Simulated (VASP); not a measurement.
# TiRe (P4/mmm) in VASP: a series of runs, part 2 of 3

VASP 6.6.1. Earlier steps stand in the parts before.

## Step 3: Single point, PBEsol (zz strain of -2 %)

The input, INCAR:

```
  ALGO = Normal
  EDIFF = 1E-6
  ENCUT = 520
  GGA = PS
  ISIF = 2
  ISMEAR = -1
  LASPH = True
  LCHARG = True
  LELF = True
  LREAL = False
  LVHAR = True
  LWAVE = False
  NBANDS = 16
  NELM = 80
  PREC = Accurate
  SIGMA = 0.05
```

The input, KPOINTS:

```
k-points
0
Gamma
  13 13 13
```

The input, POSCAR:

```
TiRe
1.0
    3.1180000000      0.0000000000      0.0000000000
    0.0000000000      3.1180000000      0.0000000000
    0.0000000000      0.0000000000      3.0556400000
Ti Re
1 1
Direct
    0.5000000000      0.5000000000      0.5000000000
    0.0000000000      0.0000000000      0.0000000000
```

Potentials or basis: VASP PAW PBE potentials, release 64 (Ti_sv, Re).

Launch:

```sh
$ cat potpaw_PBE.64/Ti_sv/POTCAR potpaw_PBE.64/Re/POTCAR > POTCAR
$ mpirun -np 1 vasp_std > vasp.out
```

OUTCAR:

```text
EDIFF = 1E-6
   ENCUT = 520
   GGA = PS
   ISIF = 2
   ISMEAR = -1
   LASPH = True
   LREAL = False
   NELM = 80
   PREC = Accurate

 ion  position               nearest neighbor table
   1  0.500  0.500  0.500-   2 2.68   2 2.68   2 2.68   2 2.68   2 2.68   2 2.68   2 2.68   2 2.68

   2  0.000  0.000  0.000-   1 2.68   1 2.68   1 2.68   1 2.68   1 2.68   1 2.68   1 2.68   1 2.68

  LATTYP: Found a simple tetragonal cell.
 ALAT       =     3.1180000000
 C/A-ratio  =     0.9800000000

  Lattice vectors:

 A1 = (   3.1180000000,   0.0000000000,   0.0000000000)
 A2 = (   0.0000000000,   3.1180000000,   0.0000000000)
 A3 = (   0.0000000000,   0.0000000000,   3.0556400000)

Analysis of symmetry for initial positions (statically):
=====================================================================
 Subroutine PRICEL returns:
 Original cell was already a primitive cell.

 Routine SETGRP: Setting up the symmetry group for a
 simple tetragonal supercell.

 Subroutine GETGRP returns: Found 16 space group operations
 (whereof 16 operations were pure point group operations)
 out of a pool of 16 trial point group operations.

The static configuration has the point symmetry D_4h.

Analysis of symmetry for dynamics (positions and initial velocities):
=====================================================================
 Subroutine PRICEL returns:
 Original cell was already a primitive cell.

 Routine SETGRP: Setting up the symmetry group for a
 simple tetragonal supercell.

 Subroutine GETGRP returns: Found 16 space group operations
 (whereof 16 operations were pure point group operations)
 out of a pool of 16 trial point group operations.

The dynamic configuration has the point symmetry D_4h.

 Subroutine INISYM returns: Found 16 space group operations
 (whereof 16 operations are pure point group operations),
 and found     1 'primitive' translations

----------------------------------------------------------------------------------------

                                     Primitive cell

  volume of cell :      29.7067

  direct lattice vectors                    reciprocal lattice vectors
     3.118000000  0.000000000  0.000000000     0.320718409  0.000000000  0.000000000
     0.000000000  3.118000000  0.000000000     0.000000000  0.320718409  0.000000000
     0.000000000  0.000000000  3.055640000     0.000000000  0.000000000  0.327263683

  length of vectors
     3.118000000  3.118000000  3.055640000     0.320718409  0.320718409  0.327263683

  position of ions in fractional coordinates (direct lattice)
     0.500000000  0.500000000  0.500000000
     0.000000000  0.000000000  0.000000000

  ion indices of the primitive-cell ions
   primitive index   ion index
                 1           1
                 2           2

----------------------------------------------------------------------------------------

 KPOINTS: k-points

Automatic generation of k-mesh.
 Grid dimensions read from file:
 generate k-points for:   13   13   13

 Generating k-lattice:

  Cartesian coordinates                     Fractional coordinates (reciprocal lattice)
     0.024670647  0.000000000  0.000000000     0.076923077  0.000000000  0.000000000
     0.000000000  0.024670647  0.000000000     0.000000000  0.076923077  0.000000000
     0.000000000  0.000000000  0.025174129     0.000000000  0.000000000  0.076923077

  Length of vectors
     0.024670647  0.024670647  0.025174129

  Shift w.r.t. Gamma in fractional coordinates (k-lattice)
     0.000000000  0.000000000  0.000000000

 Subroutine IBZKPT returns following result:
 ===========================================

 Found    196 irreducible k-points:

 Following reciprocal coordinates:
            Coordinates               Weight
  0.000000  0.000000  0.000000      1.000000
  0.076923  0.000000  0.000000      4.000000
  0.153846  0.000000  0.000000      4.000000
  0.230769  0.000000  0.000000      4.000000
  0.307692  0.000000  0.000000      4.000000
  0.384615  0.000000  0.000000      4.000000
[... 16 lines left out ...]
  0.307692  0.307692  0.000000      4.000000
  0.384615  0.307692  0.000000      8.000000
 [... further k-points ...]
   k-points           NKPTS =    196   k-points in BZ     NKDIM =    196   number of bands    NBANDS=     16
   number of dos      NEDOS =    301   number of ions     NIONS =      2
   total plane-waves  NPLWV =  13824
   dimension x,y,z NGX =    24 NGY =   24 NGZ =   24
   dimension x,y,z NGXF=    48 NGYF=   48 NGZF=   48
   ions per type =               1   1
   NGX,Y,Z   is equivalent  to a cutoff of  12.80, 12.80, 13.06 a.u.
   NGXF,Y,Z  is equivalent  to a cutoff of  25.59, 25.59, 26.12 a.u.
 SYSTEM =  unknown system
   PREC   = accura    normal or accurate (medium, high low for compatibility)
   ISTART =      0    job   : 0-new  1-cont  2-samecut
   ICHARG =      2    charge: 1-file 2-atom 10-const
   ISPIN  =      1    spin polarized calculation?
   LNONCOLLINEAR =      F non collinear calculations
   LSORBIT =      F    spin-orbit coupling
   LASPH  =      T    aspherical Exc in radial PAW
   ENCUT  =  520.0 eV  38.22 Ry    6.18 a.u.   5.80  5.80  5.68*2*pi/ulx,y,z
   NELM   =     80;   NELMIN=  2; NELMDL= -5     # of ELM steps
   EDIFF  = 0.1E-05   stopping-criterion for ELM
   LREAL  =      F    real-space projection
   EDIFFG = 0.1E-04   stopping-criterion for IOM
   NSW    =      0    number of steps for IOM
   IBRION =     -1    ionic relax: 0-MD 1-quasi-New 2-CG
   NFREE  =      0    steps in history (QN), initial steepest desc. (CG)
   ISIF   =      2    stress and relaxation
   ISYM   =      2    0-nonsym 1-usesym 2-fastsym
   POTIM  = 0.5000    time-step for ionic-motion
   TEBEG  =    0.0;   TEEND  =   0.0 temperature during run
   PSTRESS=    0.0 pullay stress
   NELECT =      19.0000    total number of electrons
   NUPDOWN=      -1.0000    fix difference up-down
   EMIN   =  10.00;   EMAX   =-10.00  energy-range for DOS
   EFERMI =   0.00;   METHOD = LEGACY
   ISMEAR =    -1;   SIGMA  =   0.05  broadening in eV -4-tet -1-fermi 0-gaus
   EFERMI_NEDOS =   21; number of points for ismear=-14 and -15
   IALGO  =     38    algorithm
   IMIX   =      4    mixing-type and parameters
     AMIX     =   0.40;   BMIX     =  1.00
     AMIX_MAG =   1.60;   BMIX_MAG =  1.00
  volume/ion in A,a.u.               =      14.85       100.24
  Fermi-wavevector in a.u.,A,eV,Ry     =   1.410505  2.665468 27.069114  1.989524
  Thomas-Fermi vector in A             =   2.532452
   LORBIT       =      0    0 simple, 1 ext, 2 COOP (PROOUT), +10 PAW based schemes
   GGA     = PS    functional components
   LHFCALC =     F    Hartree Fock is set to
   AEXX    =    0.0000 exact exchange contribution
   IVDW    =     0    specifies the selected vdW correction
   LEPSILON=     F    determine dielectric tensor
   LRPA    =     F    only Hartree local field effects (RPA)
 non-spin polarized calculation
  energy-cutoff  :      520.00
  volume of cell :       29.71
 maximum number of plane-waves:       813
 NGX is ok and might be reduce to    24
   NGX = 11   NGY = 11   NGZ = 11

 number of electron      19.0000000 magnetization

 Free energy of the ion-electron system (eV)
  ---------------------------------------------------
  ext. energy  EPLUGINS =         0.00000000
  ---------------------------------------------------
  free energy    TOTEN  =       -22.51486933 eV

  energy without entropy =      -22.50312867  energy(sigma->0) =      -22.50899900

 E-fermi :   8.2318     XC(G=0): -13.1112

 val. band max:        8.2317548872   @ k =   0.0000   0.0000   0.4615
 cond. band min:       8.2340093489   @ k =   0.3846   0.3846   0.0769
 fundamental gap:      0.0022544617
 Fermi energy:         8.2318126679

 k-point     1 :       0.0000    0.0000    0.0000
  band No.  band energies     occupation
      1     -47.5673      2.00000
      2     -23.8443      2.00000
      3     -23.8443      2.00000
      4     -23.8202      2.00000
      5       0.4982      2.00000
      6       3.9275      2.00000
[... 8 lines left out ...]
     15      13.1661      0.00000
     16      17.6985      0.00000
[... 419 lines left out ...]
 k-point    24 :       0.3846    0.3077    0.0000
  band No.  band energies     occupation
      1     -47.5356      2.00000
      2     -24.0143      2.00000
      3     -23.9659      2.00000
      4     -23.8035      2.00000
      5       3.5507      2.00000
      6       4.5802      2.00000
[... 8 lines left out ...]
     15      13.4490      0.00000
     16      13.8502      0.00000

 [... further k-points ...]

------------------------ aborting loop because EDIFF is reached ----------------------------------------

  FORCE on cell =-STRESS in cart. coord.  units (eV):
  Direction    XX          YY          ZZ          XY          YZ          ZX
  --------------------------------------------------------------------------------------
  -------------------------------------------------------------------------------------
  Total       -0.8545312     -0.8545312     -0.1138059      0.0000000      0.0000000      0.0000000
  in kB      -46.0875996    -46.0875996     -6.1379177      0.0000000      0.0000000      0.0000000
  external PRESSURE =     -32.7710390 kB  Pullay stress =       0.0000000 kB

 VOLUME and BASIS-vectors are now :
 -----------------------------------------------------------------------------
  energy-cutoff  :      520.00
  volume of cell :       29.71
      direct lattice vectors                 reciprocal lattice vectors
     3.118000000  0.000000000  0.000000000     0.320718409  0.000000000  0.000000000
     0.000000000  3.118000000  0.000000000     0.000000000  0.320718409  0.000000000
     0.000000000  0.000000000  3.055640000     0.000000000  0.000000000  0.327263683

 POSITION                                       TOTAL-FORCE (eV/Angst)
 -----------------------------------------------------------------------------------
      1.55900      1.55900      1.52782         0.000000      0.000000      0.000000
      0.00000      0.00000      0.00000         0.000000      0.000000      0.000000
 -----------------------------------------------------------------------------------
    total drift:                                0.000000      0.000000     -0.000000

  FREE ENERGIE OF THE ION-ELECTRON SYSTEM (eV)
  ---------------------------------------------------
  free  energy   TOTEN  =       -22.5148693325 eV

  energy  without entropy=      -22.5031286655  energy(sigma->0) =      -22.50899900
```

stdout:

```text
POSCAR found type information on POSCAR TiRe
 POSCAR found :  2 types and       2 ions
 scaLAPACK will be used
 -----------------------------------------------------------------------------
|                                                                             |
|                                                                             |
|     You enforced a specific xc type in the INCAR file but a different       |
|     I HOPE YOU KNOW WHAT YOU ARE DOING!                                     |
|                                                                             |
 -----------------------------------------------------------------------------

 LDA part: xc-table for (Slater+PW92), standard interpolation
 POSCAR, INCAR and KPOINTS ok, starting setup
 FFT: planning ... GRIDC
 FFT: planning ... GRID_SOFT
 FFT: planning ... GRID
 WAVECAR not read
 entering main loop
```

It took 99 s on 1 thread of AMD EPYC 7R13, shared host; peak memory 0.22 GiB.

Results:

* Free energy: -22.5149 eV
* Pressure: -3.3 GPa
* Band gap on the k mesh: zero (an odd number of electrons rules out a gap without spin polarisation)

Caveat: the cell differs from its parent crystal (zz strain of -2 %); the cell stands under tension; the PAW data sets were made with another functional, which shifts forces and pressure a little; spin-orbit coupling is left out, which moves the levels of the heavy elements.

## Step 4: Single point, PBEsol (zz strain of -1 %)

The input, INCAR:

```
  PREC = Accurate
  ENCUT = 520
  EDIFF = 1E-6
  ISMEAR = -1
  SIGMA = 0.05
  LREAL = False
  LASPH = True
  NELM = 60
  ALGO = Normal
  ISIF = 2
  LWAVE = False
  LCHARG = True
  GGA = PS
  LELF = True
  LVHAR = True
  NBANDS = 16
```

The input, KPOINTS:

```
regular mesh
0
Gamma
  13 13 13
```

POSCAR: that of step 3 with these lines changed.

```diff
@@ -4,3 +4,3 @@
     0.0000000000      3.1180000000      0.0000000000
-    0.0000000000      0.0000000000      3.0556400000
+    0.0000000000      0.0000000000      3.0868200000
 Ti Re
```

Launch:

```sh
$ cat potpaw_PBE.64/Ti_sv/POTCAR potpaw_PBE.64/Re/POTCAR > POTCAR
$ mpirun -np 1 vasp_std > vasp.out
```

Run time: 1.8 min. Hardware: 1 thread of AMD EPYC 7R13, shared host; peak memory 0.22 GiB.

It converged, with:

```yaml
Free_energy: -22.5101 eV
Pressure: -5.7 GPa
Band_gap_on_the_k_mesh: zero (an odd number of electrons rules out a gap without spin polarisation)
```

Stress tensor (GPa, compression positive):
```
-6.32  0.00  0.00
 0.00 -6.32  0.00
 0.00  0.00 -4.46
```

Levels at points of the mesh, in eV from the Fermi level:
| k point | band 8 | band 9 | band 10 | band 11 | band 12 | band 13 |
| --- | --- | --- | --- | --- | --- | --- |
| (0.00, 0.00, 0.00) | -0.08 | 0.03 | 0.03 | 2.88 | 3.00 | 4.83 |

Caveat: the cell differs from its parent crystal (zz strain of -1 %); the cell stands under tension; the PAW data sets were made with another functional, which shifts forces and pressure a little; spin-orbit coupling is left out, which moves the levels of the heavy elements.

## Step 5: Single point, PBEsol (zz strain of +1 %)

The input, INCAR:

```
PREC = Accurate
ENCUT = 520
EDIFF = 1E-6
ISMEAR = -1
SIGMA = 0.05
LREAL = False
LASPH = True
NELM = 100
ALGO = Normal
ISIF = 2
LWAVE = False
LCHARG = False
GGA = PS
NBANDS = 16
```

The input, KPOINTS:

```
Automatic mesh
0
Gamma
  13 13 13
```

POSCAR: that of step 4 with these lines changed.

```diff
@@ -4,3 +4,3 @@
     0.0000000000      3.1180000000      0.0000000000
-    0.0000000000      0.0000000000      3.0868200000
+    0.0000000000      0.0000000000      3.1491800000
 Ti Re
```

Potentials or basis: VASP PAW PBE potentials, release 64 (Ti_sv, Re).

Launch:

```sh
$ cat potpaw_PBE.64/Ti_sv/POTCAR potpaw_PBE.64/Re/POTCAR > POTCAR
$ mpirun -np 1 vasp_std > vasp.out
```

OUTCAR:

```text
PREC = Accurate
   ENCUT = 520
   EDIFF = 1E-6
   ISMEAR = -1
   LREAL = False
   LASPH = True
   NELM = 100
   ISIF = 2
   GGA = PS

 ion  position               nearest neighbor table
   1  0.500  0.500  0.500-   2 2.71   2 2.71   2 2.71   2 2.71   2 2.71   2 2.71   2 2.71   2 2.71

   2  0.000  0.000  0.000-   1 2.71   1 2.71   1 2.71   1 2.71   1 2.71   1 2.71   1 2.71   1 2.71

  LATTYP: Found a simple tetragonal cell.
 ALAT       =     3.1180000000
 C/A-ratio  =     1.0100000000

  Lattice vectors:

 A1 = (   3.1180000000,   0.0000000000,   0.0000000000)
 A2 = (   0.0000000000,   3.1180000000,   0.0000000000)
 A3 = (   0.0000000000,   0.0000000000,   3.1491800000)

Analysis of symmetry for initial positions (statically):
=====================================================================
 Subroutine PRICEL returns:
 Original cell was already a primitive cell.

 Routine SETGRP: Setting up the symmetry group for a
 simple tetragonal supercell.

 Subroutine GETGRP returns: Found 16 space group operations
 (whereof 16 operations were pure point group operations)
[... 163 lines left out ...]

 E-fermi :   7.8737     XC(G=0): -12.9507

 val. band max:        7.8732472236   @ k =   0.4615   0.1538   0.3077
 cond. band min:       7.8816354240   @ k =   0.3077   0.0000   0.2308
 fundamental gap:      0.0083882004
 Fermi energy:         7.8737445875

 k-point     1 :       0.0000    0.0000    0.0000
  band No.  band energies     occupation
      1     -47.9942      2.00000
      2     -24.2712      2.00000
      3     -24.2611      2.00000
      4     -24.2611      2.00000
      5       0.2729      2.00000
      6       3.7845      2.00000
[... 433 lines left out ...]
      3     -24.3801      2.00000
      4     -24.2531      2.00000
      5       3.3797      2.00000
      6       4.3466      2.00000
[... 8 lines left out ...]
     15      12.9339      0.00000
     16      13.4834      0.00000

 [... further k-points ...]

------------------------ aborting loop because EDIFF is reached ----------------------------------------

  FORCE on cell =-STRESS in cart. coord.  units (eV):
  Direction    XX          YY          ZZ          XY          YZ          ZX
  --------------------------------------------------------------------------------------
  -------------------------------------------------------------------------------------
  Total       -1.8021841     -1.8021841     -2.1178804      0.0000000      0.0000000     -0.0000000
  in kB      -94.3104938    -94.3104938   -110.8312713      0.0000000      0.0000000     -0.0000000
  external PRESSURE =     -99.8174197 kB  Pullay stress =       0.0000000 kB

 VOLUME and BASIS-vectors are now :
 -----------------------------------------------------------------------------
  energy-cutoff  :      520.00
  volume of cell :       30.62
      direct lattice vectors                 reciprocal lattice vectors
     3.118000000  0.000000000  0.000000000     0.320718409  0.000000000  0.000000000
     0.000000000  3.118000000  0.000000000     0.000000000  0.320718409  0.000000000
     0.000000000  0.000000000  3.149180000     0.000000000  0.000000000  0.317542979

 POSITION                                       TOTAL-FORCE (eV/Angst)
 -----------------------------------------------------------------------------------
      1.55900      1.55900      1.57459         0.000000      0.000000      0.000000
      0.00000      0.00000      0.00000         0.000000      0.000000      0.000000
 -----------------------------------------------------------------------------------
    total drift:                                0.000000      0.000000     -0.000000

  FREE ENERGIE OF THE ION-ELECTRON SYSTEM (eV)
  ---------------------------------------------------
  free  energy   TOTEN  =       -22.4804714811 eV

  energy  without entropy=      -22.4678127666  energy(sigma->0) =      -22.47414212
```

stdout:

```text
POSCAR found type information on POSCAR TiRe
 POSCAR found :  2 types and       2 ions
 scaLAPACK will be used
 -----------------------------------------------------------------------------
|                                                                             |
|                                                                             |
|     You enforced a specific xc type in the INCAR file but a different       |
|     I HOPE YOU KNOW WHAT YOU ARE DOING!                                     |
|                                                                             |
 -----------------------------------------------------------------------------

 LDA part: xc-table for (Slater+PW92), standard interpolation
 POSCAR, INCAR and KPOINTS ok, starting setup
 FFT: planning ... GRIDC
 FFT: planning ... GRID_SOFT
 FFT: planning ... GRID
 WAVECAR not read
 entering main loop
```

Run time: 1.9 min. Hardware: 1 thread of AMD EPYC 7R13, shared host; peak memory 0.22 GiB.

Results:

* Free energy: -22.4805 eV
* Pressure: -10.0 GPa
* Band gap on the k mesh: zero (an odd number of electrons rules out a gap without spin polarisation)

Stress tensor (GPa, compression positive):
```
 -9.43   0.00   0.00
  0.00  -9.43   0.00
  0.00   0.00 -11.08
```

Caveat: the cell differs from its parent crystal (zz strain of +1 %); the cell stands under tension; the PAW data sets were made with another functional, which shifts forces and pressure a little; spin-orbit coupling is left out, which moves the levels of the heavy elements.

[end of part 2 of 3]
